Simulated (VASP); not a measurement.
# Nb3Sn: structure and properties in VASP, part 5 of 6

Aim: relax Nb3Sn with PBE, compute its properties on that cell and hold them against experiment. The start is a cell from a database of measured crystal structures.

VASP 6.6.1; PBE; plane waves and PAW (Nb_sv, Sn_d).

So far. Step 6 (Total and projected DOS (PBE)): The finer mesh and the other smearing move the Fermi level by +0.01 eV from the 5×5×5 run, a small shift, which tests the Fermi level alone. Of the states within 0.3 eV of the Fermi level, the largest shares in the PAW spheres are Nb d 56 %. The rest lies in smaller channels or between the spheres. Step 7 (Zone-centre phonons (PBE)): The three acoustic modes lie within 1.0 cm⁻¹ of zero, and all others are real. The relaxed cell has a = 5.314 Å (conventional setting).

## 8. Field gradients at the nuclei (PBE)

Field gradients probe how far the charge around each nucleus departs from cubic symmetry; LASPH keeps the non-spherical terms inside the spheres.

Input file INCAR:

```
SYSTEM = Nb3Sn
PREC = Accurate
ENCUT = 400
EDIFF = 1E-07
NELM = 100
ISMEAR = 1
SIGMA = 0.2
LREAL = .FALSE.
ALGO = Normal
GGA = PE
NBANDS = 65
LASPH = .TRUE.
LORBIT = 11
LWAVE = .FALSE.
LCHARG = .FALSE.
KPAR = 4
LEFG = .TRUE.
```

Input file POSCAR:

```
Nb3Sn
1.0
    5.3136309619      0.0000000000      0.0000000000
    0.0000000000      5.3136309619      0.0000000000
    0.0000000000      0.0000000000      5.3136309619
Nb Sn
6 2
Direct
    0.2500000000      0.0000000000      0.5000000000
    0.5000000000      0.7500000000      0.0000000000
    0.7500000000      0.0000000000      0.5000000000
    0.5000000000      0.2500000000      0.0000000000
    0.0000000000      0.5000000000      0.7500000000
    0.0000000000      0.5000000000      0.2500000000
    0.0000000000      0.0000000000      0.0000000000
    0.5000000000      0.5000000000      0.5000000000
```

Input file KPOINTS:

```
Automatic mesh
0
Gamma
5 5 5
0 0 0
```

The projector-augmented-wave data sets are Nb_sv and Sn_d (PBE family, release 64).

Launch:

```console
mpirun -np 4 vasp_std
```

Output:

```text
[... set-up lines as in an earlier step ...]
 entering main loop
       N       E                     dE             d eps       ncg     rms          rms(c)
[... 11 cycles as in an earlier step ...]
DAV:  12    -0.703403348482E+02    0.13974E-04   -0.37539E-05  2304   0.318E-02    0.500E-03
DAV:  13    -0.703403331625E+02    0.16857E-05   -0.24480E-06  1872   0.871E-03    0.243E-03
DAV:  14    -0.703403328635E+02    0.29902E-06   -0.53955E-07  1480   0.464E-03    0.682E-04
DAV:  15    -0.703403327995E+02    0.63950E-07   -0.79380E-08  1064   0.172E-03
ion   1
     0.0000000    -0.0000000    -0.0000000     2.4983813    -0.0000000    -4.3273233
     0.0000526    -0.0000000    -0.0000000     2.4983812    -0.0000000    -4.3273231
     0.0000725    -0.0000000    -0.0000000     2.4983811    -0.0000000    -4.3273230
     0.0000998    -0.0000000    -0.0000000     2.4983809    -0.0000000    -4.3273227
     0.0001375    -0.0000000    -0.0000000     2.4983807    -0.0000000    -4.3273223

     0.0000000    -0.0000000    -0.0000000    18.1017026    -0.0000000   -31.3530687
     0.0000526    -0.0000000    -0.0000000    18.0981296    -0.0000000   -31.3468799
     0.0000725    -0.0000000    -0.0000000    18.0960715    -0.0000000   -31.3433152
     0.0000998    -0.0000000    -0.0000000    18.0927003    -0.0000000   -31.3374762
     0.0001375    -0.0000000    -0.0000000    18.0872012    -0.0000000   -31.3279514

ion   2
     0.0000000     0.0000000     0.0000000     2.4983813    -0.0000000     4.3273233
     0.0000526     0.0000000     0.0000000     2.4983812    -0.0000000     4.3273231
     0.0000725     0.0000000     0.0000000     2.4983811    -0.0000000     4.3273230
     0.0000998     0.0000000     0.0000000     2.4983809    -0.0000000     4.3273227
     0.0001375     0.0000000     0.0000000     2.4983807    -0.0000000     4.3273223

     0.0000000     0.0000000     0.0000000    18.1017026     0.0000000    31.3530687
     0.0000526     0.0000000     0.0000000    18.0981296     0.0000000    31.3468799
     0.0000725     0.0000000     0.0000000    18.0960715     0.0000000    31.3433152
     0.0000998     0.0000000     0.0000000    18.0927003     0.0000000    31.3374762
     0.0001375     0.0000000     0.0000000    18.0872012     0.0000000    31.3279514

ion   3
     0.0000000     0.0000000     0.0000000     2.4983813    -0.0000000    -4.3273233
     0.0000526     0.0000000     0.0000000     2.4983812    -0.0000000    -4.3273231
     0.0000725     0.0000000     0.0000000     2.4983811    -0.0000000    -4.3273230
     0.0000998     0.0000000     0.0000000     2.4983809    -0.0000000    -4.3273227
     0.0001375     0.0000000     0.0000000     2.4983807    -0.0000000    -4.3273223

     0.0000000    -0.0000000     0.0000000    18.1017026    -0.0000000   -31.3530687
     0.0000526    -0.0000000     0.0000000    18.0981296    -0.0000000   -31.3468799
     0.0000725    -0.0000000     0.0000000    18.0960715    -0.0000000   -31.3433152
     0.0000998    -0.0000000     0.0000000    18.0927003    -0.0000000   -31.3374762
     0.0001375    -0.0000000     0.0000000    18.0872012    -0.0000000   -31.3279514

ion   4
     0.0000000     0.0000000     0.0000000     2.4983813    -0.0000000     4.3273233
     0.0000526     0.0000000     0.0000000     2.4983812    -0.0000000     4.3273231
     0.0000725     0.0000000     0.0000000     2.4983811    -0.0000000     4.3273230
     0.0000998     0.0000000     0.0000000     2.4983809    -0.0000000     4.3273227
     0.0001375     0.0000000     0.0000000     2.4983807    -0.0000000     4.3273223

     0.0000000     0.0000000     0.0000000    18.1017026    -0.0000000    31.3530687
     0.0000526     0.0000000     0.0000000    18.0981296    -0.0000000    31.3468799
     0.0000725     0.0000000     0.0000000    18.0960715    -0.0000000    31.3433152
     0.0000998     0.0000000     0.0000000    18.0927003    -0.0000000    31.3374762
     0.0001375     0.0000000     0.0000000    18.0872012    -0.0000000    31.3279514

ion   5
     0.0000000     0.0000000    -0.0000000    -4.9967625     0.0000000     0.0000000
     0.0000526     0.0000000    -0.0000000    -4.9967623     0.0000000     0.0000000
     0.0000725     0.0000000    -0.0000000    -4.9967622     0.0000000     0.0000000
     0.0000998     0.0000000    -0.0000000    -4.9967619     0.0000000     0.0000000
     0.0001375     0.0000000    -0.0000000    -4.9967613     0.0000000     0.0000000

     0.0000000    -0.0000000    -0.0000000   -36.2034053     0.0000000     0.0000000
     0.0000526    -0.0000000    -0.0000000   -36.1962591     0.0000000     0.0000000
     0.0000725    -0.0000000    -0.0000000   -36.1921429     0.0000000     0.0000000
     0.0000998    -0.0000000    -0.0000000   -36.1854007     0.0000000     0.0000000
     0.0001375    -0.0000000    -0.0000000   -36.1744024     0.0000000     0.0000000

ion   6
     0.0000000    -0.0000000     0.0000000    -4.9967625     0.0000000     0.0000000
     0.0000526    -0.0000000     0.0000000    -4.9967623     0.0000000     0.0000000
     0.0000725    -0.0000000     0.0000000    -4.9967622     0.0000000     0.0000000
     0.0000998    -0.0000000     0.0000000    -4.9967619     0.0000000     0.0000000
     0.0001375    -0.0000000     0.0000000    -4.9967613     0.0000000     0.0000000

     0.0000000    -0.0000000     0.0000000   -36.2034053     0.0000000     0.0000000
     0.0000526    -0.0000000     0.0000000   -36.1962591     0.0000000     0.0000000
     0.0000725    -0.0000000     0.0000000   -36.1921429     0.0000000     0.0000000
     0.0000998    -0.0000000     0.0000000   -36.1854007     0.0000000     0.0000000
     0.0001375    -0.0000000     0.0000000   -36.1744024     0.0000000     0.0000000

ion   7
     0.0000000    -0.0000000    -0.0000000    -0.0000000    -0.0000000    -0.0000000
     0.0000571    -0.0000000    -0.0000000    -0.0000000    -0.0000000    -0.0000000
     0.0000787    -0.0000000    -0.0000000    -0.0000000    -0.0000000    -0.0000000
     0.0001083    -0.0000000    -0.0000000    -0.0000000    -0.0000000    -0.0000000
     0.0001492    -0.0000000    -0.0000000    -0.0000000    -0.0000000    -0.0000000

     0.0000000     0.0000000     0.0000000     0.0000000     0.0000000    -0.0000000
     0.0000571     0.0000000     0.0000000     0.0000000     0.0000000    -0.0000000
     0.0000787     0.0000000     0.0000000     0.0000000     0.0000000    -0.0000000
     0.0001083     0.0000000     0.0000000     0.0000000     0.0000000    -0.0000000
     0.0001492     0.0000000     0.0000000     0.0000000     0.0000000    -0.0000000

ion   8
     0.0000000    -0.0000000     0.0000000    -0.0000000    -0.0000000    -0.0000000
     0.0000571    -0.0000000     0.0000000    -0.0000000    -0.0000000    -0.0000000
     0.0000787    -0.0000000     0.0000000    -0.0000000    -0.0000000    -0.0000000
     0.0001083    -0.0000000     0.0000000    -0.0000000    -0.0000000    -0.0000000
     0.0001492    -0.0000000     0.0000000    -0.0000000    -0.0000000    -0.0000000

     0.0000000     0.0000000     0.0000000    -0.0000000     0.0000000     0.0000000
     0.0000571     0.0000000     0.0000000    -0.0000000     0.0000000     0.0000000
     0.0000787     0.0000000     0.0000000    -0.0000000     0.0000000     0.0000000
     0.0001083     0.0000000     0.0000000    -0.0000000     0.0000000     0.0000000
     0.0001492     0.0000000     0.0000000    -0.0000000     0.0000000     0.0000000

   1 F= -.70340333E+02 E0= -.70325734E+02  d E =-.437964E-01
```

Run time: 35 s. Hardware: 4 MPI ranks of AMD EPYC 7R43, shared host; peak memory 0.83 GiB; 2.1 min of CPU time.

OUTCAR, selected parts (step 8):

```text
   NELECT =     106.0000    total number of electrons

 E-fermi :  11.1796

 k-point     1 :       0.0000    0.0000    0.0000
  band No.  band energies     occupation
    ...
     50      10.6642      2.00163
     51      10.6642      2.00163
     52      10.6642      2.00163
     53      11.1453      1.28512
     54      11.1453      1.28512
     55      13.5467     -0.00000
     56      13.5467     -0.00000
     57      13.5467     -0.00000
     58      13.5798     -0.00000
     59      14.5931     -0.00000
    ...

  Total       -0.0044522     -0.0044522     -0.0044522     -0.0000000      0.0000000      0.0000000
  in kB       -0.0475454     -0.0475454     -0.0475454     -0.0000000      0.0000000      0.0000000
  external PRESSURE =      -0.0475454 kB  Pullay stress =       0.0000000 kB

 POSITION                                       TOTAL-FORCE (eV/Angst)
 -----------------------------------------------------------------------------------
      1.32841      0.00000      2.65682        -0.000000      0.000000     -0.000000
      2.65682      3.98522      0.00000         0.000000     -0.000000      0.000000
      3.98522      0.00000      2.65682         0.000000      0.000000      0.000000
      2.65682      1.32841      0.00000         0.000000      0.000000      0.000000
      0.00000      2.65682      3.98522        -0.000000     -0.000000     -0.000000
      0.00000      2.65682      1.32841         0.000000     -0.000000      0.000000
      0.00000      0.00000      0.00000        -0.000000     -0.000000     -0.000000
      2.65682      2.65682      2.65682        -0.000000     -0.000000     -0.000000
 -----------------------------------------------------------------------------------
    total drift:                                0.000000      0.000000     -0.000000

  FREE ENERGIE OF THE ION-ELECTRON SYSTEM (eV)
  ---------------------------------------------------
  free  energy   TOTEN  =       -70.3403327995 eV

  energy  without entropy=      -70.2965364405  energy(sigma->0) =      -70.32573401

 Electric field gradients after diagonalization (V/A^2)
 (convention: |V_zz| > |V_xx| > |V_yy|)
----------------------------------------------------------------------
 ion       V_xx      V_yy      V_zz     asymmetry (V_yy - V_xx)/ V_zz
----------------------------------------------------------------------
   1     -24.192   -24.192    48.384       0.000
   2     -24.192   -24.192    48.384       0.000
   3     -24.192   -24.192    48.384       0.000
   4     -24.192   -24.192    48.384       0.000
   5     -24.192   -24.192    48.384       0.000
   6     -24.192   -24.192    48.384       0.000
   7       0.000     0.000     0.000      -0.154
   8       0.000     0.000     0.000      -0.169
----------------------------------------------------------------------

[... 11 parts as in an earlier step ...]

[... 6 further parts left out ...]
```

Numbers from this step:

| Quantity | Value |
| --- | --- |
| SCF cycles | 15 |
| irreducible k-points | 10 |
| free energy (TOTEN) | -70.3403 eV |
| Fermi energy | 11.18 eV |
| pressure | -0.004755 GPa |

Electric field gradients, by row:

| atom | Vxx (V/Å²) | Vyy (V/Å²) | Vzz (V/Å²) | asymmetry |
| --- | --- | --- | --- | --- |
| Nb1 | -24.19 | -24.19 | 48.38 | 0 |
| Nb2 | -24.19 | -24.19 | 48.38 | 0 |
| Nb3 | -24.19 | -24.19 | 48.38 | 0 |
| Nb4 | -24.19 | -24.19 | 48.38 | 0 |
| Nb5 | -24.19 | -24.19 | 48.38 | 0 |
| Nb6 | -24.19 | -24.19 | 48.38 | 0 |
| Sn7 | 0 | 0 | 0 | - |
| Sn8 | 0 | 0 | 0 | - |

The largest gradient, 48.38 V/Å², sits on Nb1 and like sites; times the quadrupole moment of a nucleus that has one, it gives the coupling that NMR and NQR see.

## 9. Optical spectrum (PBE)

LOPTICS sums transitions from filled to empty bands. The mesh is finer than in the run before. NBANDS is raised for it.

Input file INCAR:

```
SYSTEM = Nb3Sn
PREC = Accurate
ENCUT = 400
EDIFF = 1E-06
NELM = 100
ISMEAR = 1
SIGMA = 0.2
LREAL = .FALSE.
ALGO = Normal
GGA = PE
NBANDS = 117
LASPH = .TRUE.
LORBIT = 11
LWAVE = .FALSE.
LCHARG = .FALSE.
KPAR = 4
LOPTICS = .TRUE.
NEDOS = 1500
CSHIFT = 0.1
```

POSCAR is that of step 8.

Input file KPOINTS:

```
Automatic mesh
0
Gamma
8 8 8
0 0 0
```

Launch:

```console
mpirun -np 4 vasp_std
```

Output:

```text
[... set-up lines as in an earlier step ...]
 entering main loop
       N       E                     dE             d eps       ncg     rms          rms(c)
DAV:   1     0.138082375200E+04    0.13808E+04   -0.36652E+04  9089   0.102E+03
DAV:   2     0.110213319783E+03   -0.12706E+04   -0.11885E+04  8262   0.404E+02
DAV:   3    -0.553617645763E+02   -0.16558E+03   -0.15686E+03 10364   0.126E+02
DAV:   4    -0.728597154872E+02   -0.17498E+02   -0.16737E+02 13084   0.348E+01
DAV:   5    -0.734655917823E+02   -0.60588E+00   -0.60356E+00 12180   0.631E+00    0.178E+01
DAV:   6    -0.706518723419E+02    0.28137E+01   -0.24095E+00 12687   0.725E+00    0.604E+00
DAV:   7    -0.703628367092E+02    0.28904E+00   -0.10136E+00 13092   0.372E+00    0.236E+00
DAV:   8    -0.703620744604E+02    0.76225E-03   -0.10069E-01 12868   0.112E+00    0.708E-01
DAV:   9    -0.703624251082E+02   -0.35065E-03   -0.11430E-02 12404   0.490E-01    0.232E-01
DAV:  10    -0.703624686457E+02   -0.43538E-04   -0.98165E-04 11460   0.131E-01    0.483E-02
DAV:  11    -0.703624359678E+02    0.32678E-04   -0.88094E-05 11428   0.478E-02    0.187E-02
DAV:  12    -0.703624269620E+02    0.90058E-05   -0.41577E-06 10324   0.769E-03    0.569E-03
DAV:  13    -0.703624257234E+02    0.12385E-05   -0.57413E-07  6276   0.381E-03    0.102E-03
DAV:  14    -0.703624257256E+02   -0.21009E-08   -0.13124E-07  5340   0.137E-03
   1 F= -.70362426E+02 E0= -.70348877E+02  d E =-.406475E-01
 optical routines
 imaginary and real dielectric function
 recalculating local potential from charge density
 direction            1
 direction            2
 direction            3
```

The job ended after 2.7 min (4 MPI ranks; peak memory 3 GiB).

From OUTCAR (step 9):

```text
   k-points           NKPTS =     35   k-points in BZ     NKDIM =     35   number of bands    NBANDS=    117

   NELECT =     106.0000    total number of electrons

 E-fermi :  11.1985

 k-point     1 :       0.0000    0.0000    0.0000
  band No.  band energies     occupation
    ...
     50      10.6679      2.00114
     51      10.6679      2.00114
     52      10.6679      2.00114
     53      11.1433      1.44794
     54      11.1433      1.44794
     55      13.5456     -0.00000
     56      13.5456     -0.00000
     57      13.5456     -0.00000
     58      13.5808     -0.00000
     59      14.5946     -0.00000
    ...

  Total       -0.1004457     -0.1004457     -0.1004457      0.0000000      0.0000000      0.0000000
  in kB       -1.0726737     -1.0726737     -1.0726737      0.0000000      0.0000000      0.0000000
  external PRESSURE =      -1.0726737 kB  Pullay stress =       0.0000000 kB

 POSITION                                       TOTAL-FORCE (eV/Angst)
 -----------------------------------------------------------------------------------
      1.32841      0.00000      2.65682        -0.000000     -0.000000      0.000000
      2.65682      3.98522      0.00000         0.000000     -0.000000     -0.000000
      3.98522      0.00000      2.65682         0.000000     -0.000000     -0.000000
      2.65682      1.32841      0.00000        -0.000000      0.000000     -0.000000
      0.00000      2.65682      3.98522         0.000000     -0.000000     -0.000000
      0.00000      2.65682      1.32841        -0.000000      0.000000      0.000000
      0.00000      0.00000      0.00000        -0.000000      0.000000      0.000000
      2.65682      2.65682      2.65682        -0.000000      0.000000      0.000000
 -----------------------------------------------------------------------------------
    total drift:                                0.000000      0.000000     -0.000000

  FREE ENERGIE OF THE ION-ELECTRON SYSTEM (eV)
  ---------------------------------------------------
  free  energy   TOTEN  =       -70.3624257256 eV

  energy  without entropy=      -70.3217782402  energy(sigma->0) =      -70.34887656

 plasma frequency squared (from intraband transitions) (eV^2)
  --------------------------------------------------------------------------------------
       8.974      -0.000      -0.000
      -0.000       8.974       0.000
      -0.000       0.000       8.974

[... 8 parts as in an earlier step ...]

[... 8 further parts left out ...]
```

These are independent-particle spectra without excitons or local fields, and fine structure depends on the mesh and on CSHIFT. The intraband (Drude) part is not in this spectrum.

Numbers from this step:

```
SCF cycles              : 14
bands                   : 117
irreducible k-points    : 35
free energy (TOTEN)     : -70.3624 eV
energy at zero smearing : -70.3489 eV
Fermi energy            : 11.20 eV
pressure                : -0.1073 GPa
```

The imaginary dielectric function, xx has structure finer than the step of the table below, so its rows give means over 1 eV, whole bins alone (the curve runs from 0 to 25.0 eV). Peaks (eV: height): 0.2: 143.

Imaginary dielectric function, xx against photon energy; means over each step:

photon energy (eV), imaginary dielectric function, xx and a bar:
```
        1         43 ##############################
        2         26 ##################
        3         21 ##############
        4         14 ##########
        5         10 #######
        6          9 ######
        7          7 #####
        8          5 ###
        9          3 ##
       10          3 ##
       11          2 ##
       12          2 #
       13          1 #
       14          1 #
       15          1 
       16          1 
       17          1 
       18          0 
       19          0 
       20          0 
       21          0 
       22          0 
       23          0 
       24          0
```

Real dielectric function, xx against photon energy:

| photon energy (eV) | real dielectric function, xx |
| --- | --- |
| 0 | 254 |
| 1 | 20.4 |
| 2 | 4.36 |
| 3 | -0.443 |
| 4 | -3.51 |
| 5 | -1.28 |
| 6 | -2.50 |
| 7 | -2.94 |
| 8 | -3.85 |
| 9 | -2.39 |
| 10 | -2.07 |
| 11 | -2.07 |
| 12 | -1.72 |
| 13 | -1.38 |
| 14 | -1.09 |
| 15 | -0.879 |
| 16 | -0.477 |
| 17 | -0.358 |
| 18 | -0.176 |
| 19 | -0.0741 |
| 20 | 0.118 |
| 21 | 0.301 |
| 22 | 0.445 |
| 23 | 0.466 |
| 24 | 0.502 |

[end of part 5 of 6]

[Lines on the potential files, build, host, timing and source positions are cut from VASP's logs without a mark.]

[Logs are printed without paths, hosts, clocks, repeated set-up lines and the standing remarks that a program may print on its own settings, such as how far it seeks lower states.]

[Hosts, paths, dates, database ids (printed as entryN), source tags and the programs' standing remarks are cut or masked in the printed files.]

[A measured line is paired with the nearest computed mode of its activity, which favours agreement.]

[In band tables of VASP the shares of atoms and orbitals are scaled to a sum of 1 inside the atoms' spheres.]
